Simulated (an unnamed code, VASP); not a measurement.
**NiTe2: VASP beside the unnamed code**

Aim: how closely do two programs agree when they are given the same cell, functional and k mesh? The cell comes out of the VASP series on this material, whose earlier steps may have relaxed, scaled or displaced it; both programs get it as it stands.

Method: plane waves, with VASP 6.6.1 beside it; relaxation of cell and atoms at LDA, DFT+U, in the unnamed code.

## Step 1: The starting structure

It takes space group P-3m1 (No. 164, trigonal). Conventional cell: a = 3.744 Å, b = 3.744 Å, c = 5.099 Å, α = 90.00°, β = 90.00°, γ = 120.00°. Nearest to Te lie 3 Ni at 2.51 Å. Nearest to Ni lie 6 Te at 2.51 Å. Farther neighbours and most contacts between anions are not listed.

## Step 2: VASP: relaxation of cell and atoms, LDA, DFT+U

The relaxed volume is the usual yardstick between codes: its relative difference is about their pressure difference at one cell divided by the bulk modulus.

Lines of VASP's logs that name or quote its potential files are left out.

File INCAR:

```
SYSTEM = NiTe2
PREC = Accurate
ENCUT = 450
EDIFF = 1E-07
NELM = 100
ISMEAR = 0
SIGMA = 0.05
LREAL = .FALSE.
ALGO = Normal
GGA = CA
NBANDS = 19
ISPIN = 2
MAGMOM = 0 0 1
LDAU = .TRUE.
LDAUTYPE = 2
LDAUL = -1 2
LDAUU = 0 6.2
LDAUJ = 0 0
LDAUPRINT = 1
LASPH = .TRUE.
LMAXMIX = 4
LORBIT = 11
LWAVE = .FALSE.
LCHARG = .FALSE.
KPAR = 4
IBRION = 2
NSW = 50
ISIF = 3
EDIFFG = -0.002
```

File POSCAR:

```
NiTe2
1.0
    3.7444309669      0.0000000000      0.0000000000
   -1.8722154835      3.2427723400      0.0000000000
    0.0000000000      0.0000000000      5.0987802191
Te Ni
2 1
Direct
    0.6666666667      0.3333333333      0.7496337393
    0.3333333333      0.6666666667      0.2503662607
    0.0000000000      0.0000000000      0.0000000000
```

File KPOINTS:

```
Automatic mesh
0
Gamma
10 10 6
0 0 0
```

The projector-augmented-wave data sets are Te and Ni (LDA family, release 64).

Command:

```console
$ mpirun -np 4 vasp_std
```

Numbers of over 12 decimals in the logs are rounded to 6 here.

Output:

```text
[banner, memory and clock lines left out]
running    4 mpi-ranks, on    1 nodes
 distrk:  each k-point on    1 cores,    4 groups
 distr:  one band on    1 cores,    1 groups

 POSCAR found type information on POSCAR TeNi
 POSCAR found :  2 types and       3 ions
 LDA part: xc-table for (Slater(with rela. corr.)+CA(PZ))
 , standard interpolation
 POSCAR, INCAR and KPOINTS ok, starting setup
 FFT: planning ... GRIDC
 FFT: planning ... GRID_SOFT
 FFT: planning ... GRID
 WAVECAR not read
 entering main loop
       N       E                     dE             d eps       ncg     rms          rms(c)
DAV:   1     0.113729665844E+03    0.11373E+03   -0.81644E+03  5504   0.953E+02
DAV:   2    -0.330498022462E+01   -0.11703E+03   -0.11240E+03  5767   0.221E+02
DAV:   3    -0.114438859458E+02   -0.81389E+01   -0.80116E+01  6546   0.687E+01
DAV:   4    -0.116067097522E+02   -0.16282E+00   -0.16263E+00  6607   0.918E+00
DAV:   5    -0.116107935374E+02   -0.40838E-02   -0.40836E-02  6540   0.153E+00    0.136E+01
DAV:   6    -0.116077922159E+02    0.30013E-02   -0.12343E+00  6166   0.177E+01    0.757E+00
DAV:   7    -0.119076692181E+02   -0.29988E+00   -0.25003E+00  7006   0.353E+01    0.708E+00
DAV:   8    -0.115313598549E+02    0.37631E+00   -0.17902E+00  6016   0.256E+01    0.211E+00
DAV:   9    -0.115470262873E+02   -0.15666E-01   -0.78211E-02  7072   0.377E+00    0.777E-01
DAV:  10    -0.115482949856E+02   -0.12687E-02   -0.73596E-03  7485   0.912E-01    0.426E-01
DAV:  11    -0.115486748829E+02   -0.37990E-03   -0.21953E-03  7196   0.608E-01    0.141E-01
DAV:  12    -0.115487262320E+02   -0.51349E-04   -0.53105E-04  7542   0.326E-01    0.725E-02
DAV:  13    -0.115487489962E+02   -0.22764E-04   -0.66510E-05  7061   0.883E-02    0.287E-02
DAV:  14    -0.115487580121E+02   -0.90159E-05   -0.98662E-06  8111   0.378E-02    0.161E-02
DAV:  15    -0.115487643267E+02   -0.63146E-05   -0.73368E-06  7589   0.509E-02    0.715E-03
DAV:  16    -0.115487646036E+02   -0.27689E-06   -0.14240E-06  6220   0.114E-02    0.388E-03
DAV:  17    -0.115487646696E+02   -0.65924E-07   -0.11849E-07  3382   0.645E-03
   1 F= -.11548765E+02 E0= -.11548146E+02  d E =-.115488E+02  mag=     0.0000
[... from here on, the cycles between the ionic steps are left out ...]
   2 F= -.11548760E+02 E0= -.11548141E+02  d E =0.444362E-05  mag=     0.0000
   3 F= -.11548775E+02 E0= -.11548156E+02  d E =-.106490E-04  mag=    -0.0000
   4 F= -.11548775E+02 E0= -.11548156E+02  d E =-.106393E-04  mag=    -0.0000
   5 F= -.11548775E+02 E0= -.11548156E+02  d E =-.107631E-04  mag=     0.0000
   6 F= -.11548775E+02 E0= -.11548156E+02  d E =-.107582E-04  mag=    -0.0000
   7 F= -.11548775E+02 E0= -.11548156E+02  d E =-.107404E-04  mag=     0.0000
   8 F= -.11548777E+02 E0= -.11548160E+02  d E =-.146346E-05  mag=    -0.0000
 ZBRENT: can't locate minimum, use default step
 trial-energy change:   -0.000001  1 .order   -0.000002   -0.000002   -0.000002
 step:   3.5472(harm= 11.5064)  dis= 0.00066  next Energy=   -11.548786 (dE=-0.110E-04)
 bond charge predicted
       N       E                     dE             d eps       ncg     rms          rms(c)
DAV:   1    -0.115487907527E+02   -0.13798E-04   -0.45229E-04  6202   0.215E-01    0.341E-02
DAV:   2    -0.115488181402E+02   -0.27388E-04   -0.35046E-04  6336   0.369E-01    0.552E-02
DAV:   3    -0.115487791850E+02    0.38955E-04   -0.16445E-04  6170   0.261E-01    0.809E-03
DAV:   4    -0.115487784428E+02    0.74218E-06   -0.57072E-06  5978   0.193E-02    0.426E-03
DAV:   5    -0.115487784224E+02    0.20466E-07   -0.32371E-07  5538   0.699E-03
   9 F= -.11548778E+02 E0= -.11548167E+02  d E =-.301238E-05  mag=     0.0000
 curvature:  -2.52 expect dE=-0.201E-05 dE for cont linesearch -0.208E-07
 trial: gam= 0.47901 g(F)=  0.240E-06 g(S)=  0.560E-06 ort =-0.126E-06 (trialstep = 0.142E+01)
 search vector abs. value=  0.112E-05
 reached required accuracy - stopping structural energy minimisation
```

From OUTCAR (step 2):

```text
ion  position               nearest neighbor table
   1  0.667  0.333  0.750-   3 2.51   3 2.51   3 2.51   2 3.34   2 3.34   2 3.34   2 3.35   2 3.35
                             2 3.35
   2  0.333  0.667  0.250-   3 2.51   3 2.51   3 2.51   1 3.34   1 3.34   1 3.34   1 3.35   1 3.35
                             1 3.35
   3  0.000  0.000  0.000-   1 2.51   2 2.51   2 2.51   1 2.51   1 2.51   2 2.51

  LATTYP: Found a hexagonal cell.
 ALAT       =     3.7444309669
 C/A-ratio  =     1.3616969479

 Subroutine GETGRP returns: Found 12 space group operations
 (whereof 12 operations were pure point group operations)

The static configuration has the point symmetry D_3d.

 Found     72 irreducible k-points:

   k-points           NKPTS =     72   k-points in BZ     NKDIM =     72   number of bands    NBANDS=     19

   dimension x,y,z NGX =    28 NGY =   28 NGZ =   36
   dimension x,y,z NGXF=    56 NGYF=   56 NGZF=   72

   ENCUT  =  450.0 eV  33.07 Ry    5.75 a.u.   6.48  6.48  8.82*2*pi/ulx,y,z

   NELECT =      22.0000    total number of electrons

 k-points in reciprocal lattice and weights: Automatic mesh
   0.00000000  0.00000000  0.00000000       0.002
   0.10000000  0.00000000  0.00000000       0.010
   0.20000000  0.00000000  0.00000000       0.010
   0.30000000  0.00000000  0.00000000       0.010
   0.40000000  0.00000000  0.00000000       0.010
   0.50000000  0.00000000  0.00000000       0.005
   0.10000000  0.10000000  0.00000000       0.010
   0.20000000  0.10000000  0.00000000       0.020
   0.30000000  0.10000000  0.00000000       0.020
[...]
0.40000000  0.20000000  0.50000000       0.010
   0.30000000  0.30000000  0.50000000       0.010

atom =   3  type =  2  l = 2

 onsite density matrix

spin component  1

  0.8931  0.0000  0.0000  0.0642 -0.0000
  0.0000  0.8486 -0.0000 -0.0000  0.0642
  0.0000 -0.0000  0.9337  0.0000 -0.0000
  0.0642 -0.0000  0.0000  0.8486 -0.0000
 -0.0000  0.0642 -0.0000 -0.0000  0.8931

spin component  2

 occupancies and eigenvectors

  o =  0.8028  v =  0.0000  0.0000  0.0000  0.0000  0.0000 -0.2153  0.7564 -0.0000  0.3024 -0.5385      0.0000  0.0000  0.0000  0.0000  0.0000  0.0000  0.0000  0.0000  0.0000  0.0000
  o =  0.8028  v =  0.0000  0.0000  0.0000  0.0000  0.0000  0.5385  0.3024 -0.0000 -0.7564 -0.2153      0.0000  0.0000  0.0000  0.0000  0.0000  0.0000  0.0000  0.0000  0.0000  0.0000
  o =  0.8028  v = -0.2153  0.7564 -0.0000  0.3024 -0.5385  0.0000  0.0000  0.0000  0.0000  0.0000      0.0000  0.0000  0.0000  0.0000  0.0000  0.0000  0.0000  0.0000  0.0000  0.0000
  o =  0.8028  v =  0.5385  0.3024 -0.0000 -0.7564 -0.2153  0.0000  0.0000  0.0000  0.0000  0.0000      0.0000  0.0000  0.0000  0.0000  0.0000  0.0000  0.0000  0.0000  0.0000  0.0000
  o =  0.9337  v =  0.0000 -0.0000 -1.0000  0.0000 -0.0000  0.0000  0.0000  0.0000  0.0000  0.0000      0.0000  0.0000  0.0000  0.0000  0.0000  0.0000  0.0000  0.0000  0.0000  0.0000
  o =  0.9337  v =  0.0000  0.0000  0.0000  0.0000  0.0000  0.0000 -0.0000 -1.0000  0.0000 -0.0000      0.0000  0.0000  0.0000  0.0000  0.0000  0.0000  0.0000  0.0000  0.0000  0.0000
  o =  0.9388  v =  0.0000  0.0000  0.0000  0.0000  0.0000  0.3024  0.5385 -0.0000  0.2153  0.7564      0.0000  0.0000  0.0000  0.0000  0.0000  0.0000  0.0000  0.0000  0.0000  0.0000
  o =  0.9388  v =  0.0000  0.0000  0.0000  0.0000  0.0000  0.7564 -0.2153  0.0000  0.5385 -0.3024      0.0000  0.0000  0.0000  0.0000  0.0000  0.0000  0.0000  0.0000  0.0000  0.0000
  o =  0.9388  v =  0.3024  0.5385 -0.0000  0.2153  0.7564  0.0000  0.0000  0.0000  0.0000  0.0000      0.0000  0.0000  0.0000  0.0000  0.0000  0.0000  0.0000  0.0000  0.0000  0.0000
  o =  0.9388  v =  0.7564 -0.2153  0.0000  0.5385 -0.3024  0.0000  0.0000  0.0000  0.0000  0.0000      0.0000  0.0000  0.0000  0.0000  0.0000  0.0000  0.0000  0.0000  0.0000  0.0000

 average (electrostatic) potential at core
       1 -86.5357       2 -86.5357       3 -80.8584

 E-fermi :   9.2235

 spin component 1
 k-point     1 :       0.0000    0.0000    0.0000
  band No.  band energies     occupation
    ...
      4       4.6832      1.00000
      5       4.6832      1.00000
      6       5.8038      1.00000
      7       5.8038      1.00000
      8       6.3589      1.00000
      9       9.7797      0.00000
     10       9.7797      0.00000
     11      10.1204      0.00000
     12      10.1204      0.00000
     13      12.0148      0.00000
    ...

 k-point     2 :       0.1000    0.0000    0.0000
  band No.  band energies     occupation
    ...
      6       5.7654      1.00000
      7       5.7891      1.00000
      8       6.3303      1.00000
      9       8.5048      1.00000
     10       8.9931      1.00000
     11      10.0262      0.00000
     12      10.7660      0.00000
     13      11.8195      0.00000
     14      13.6582      0.00000
     15      15.2348      0.00000
    ...

 k-point     3 :       0.2000    0.0000    0.0000
  band No.  band energies     occupation
    ...
      7       5.6989      1.00000
      8       6.1981      1.00000
      9       7.0127      1.00000
     10       8.0777      1.00000
     11       9.1583      0.96751
     12      11.2151      0.00000
     13      11.2517      0.00000
     14      13.6136      0.00000
     15      15.9476      0.00000
     16      16.4141      0.00000
    ...

 k-point     4 :       0.3000    0.0000    0.0000
  band No.  band energies     occupation
    ...
      7       5.5572      1.00000
      8       5.9508      1.00000
      9       6.4174      1.00000
     10       7.2583      1.00000
     11       8.1220      1.00000
     12      10.2582      0.00000
     13      11.4461      0.00000
     14      12.9096      0.00000
     15      15.8191      0.00000
     16      16.0784      0.00000
    ...

 k-point     5 :       0.4000    0.0000    0.0000
  band No.  band energies     occupation
    ...
      7       5.5672      1.00000
      8       5.8001      1.00000
      9       6.1673      1.00000
     10       6.5760      1.00000
     11       7.2303      1.00000
     12       9.3473      0.00023
     13      11.4919      0.00000
     14      12.5040      0.00000
     15      15.4500      0.00000
     16      15.5981      0.00000
    ...

 k-point     6 :       0.5000    0.0000    0.0000
  band No.  band energies     occupation
    ...
      8       5.8068      1.00000
      9       5.9235      1.00000
     10       6.1597      1.00000
     11       6.8500      1.00000
     12       8.9736      1.00000
     13      11.4964      0.00000
     14      12.3753      0.00000
     15      15.3390      0.00000
     16      15.4350      0.00000
     17      15.6373      0.00000
    ...

  Total       -0.0013738     -0.0013738     -0.0055714      0.0000000     -0.0000000     -0.0000000
  in kB       -0.0355844     -0.0355844     -0.1443158      0.0000000     -0.0000000     -0.0000000
  external PRESSURE =      -0.0718282 kB  Pullay stress =       0.0000000 kB

  energy-cutoff  :      450.00
  volume of cell :       61.85
      direct lattice vectors                 reciprocal lattice vectors
     3.743741914  0.000000000 -0.000000000     0.267112430  0.154217433  0.000000000
    -1.871870957  3.242175602  0.000000000    -0.000000000  0.308434867 -0.000000000
    -0.000000000  0.000000000  5.095899095     0.000000000 -0.000000000  0.196236225

 POSITION                                       TOTAL-FORCE (eV/Angst)
 -----------------------------------------------------------------------------------
      1.87187      1.08073      3.81944        -0.000000      0.000000      0.001577
     -0.00000      2.16145      1.27646         0.000000     -0.000000     -0.001577
     -0.00000      0.00000      0.00000         0.000000      0.000000      0.000000
 -----------------------------------------------------------------------------------
    total drift:                               -0.000000     -0.000000     -0.000000

  FREE ENERGIE OF THE ION-ELECTRON SYSTEM (eV)
  ---------------------------------------------------
  free  energy   TOTEN  =       -11.5487784224 eV

  energy  without entropy=      -11.5475548923  energy(sigma->0) =      -11.54816666

 reached required accuracy - stopping structural energy minimisation

 total charge
# of ion       s       p       d       tot
------------------------------------------
    1        1.411   1.881   0.078   3.370
    2        1.411   1.881   0.078   3.370
    3        0.447   0.542   8.796   9.785
--------------------------------------------------
tot          3.269   4.304   8.951  16.524

 magnetization (x)
# of ion       s       p       d       tot
------------------------------------------
    1        0.000   0.000  -0.000   0.000
    2        0.000   0.000  -0.000   0.000
    3       -0.000  -0.000   0.000   0.000
--------------------------------------------------
tot         -0.000   0.000   0.000   0.000

[... 1 further part left out ...]
```

A U on the itinerant d states of such a compound is hard to justify; it moves the bands at the Fermi level.

(Part 1 of 2 ends here.)

[Lines on the potential files, build, host, timing and source positions are cut from VASP's logs without a mark.]

[Logs are printed without paths, hosts, clocks, repeated set-up lines and the standing remarks that a program may print on its own settings, such as how far it seeks lower states.]

[Hosts, paths, dates, database ids (printed as entryN), source tags and the programs' standing remarks are cut or masked in the printed files.]
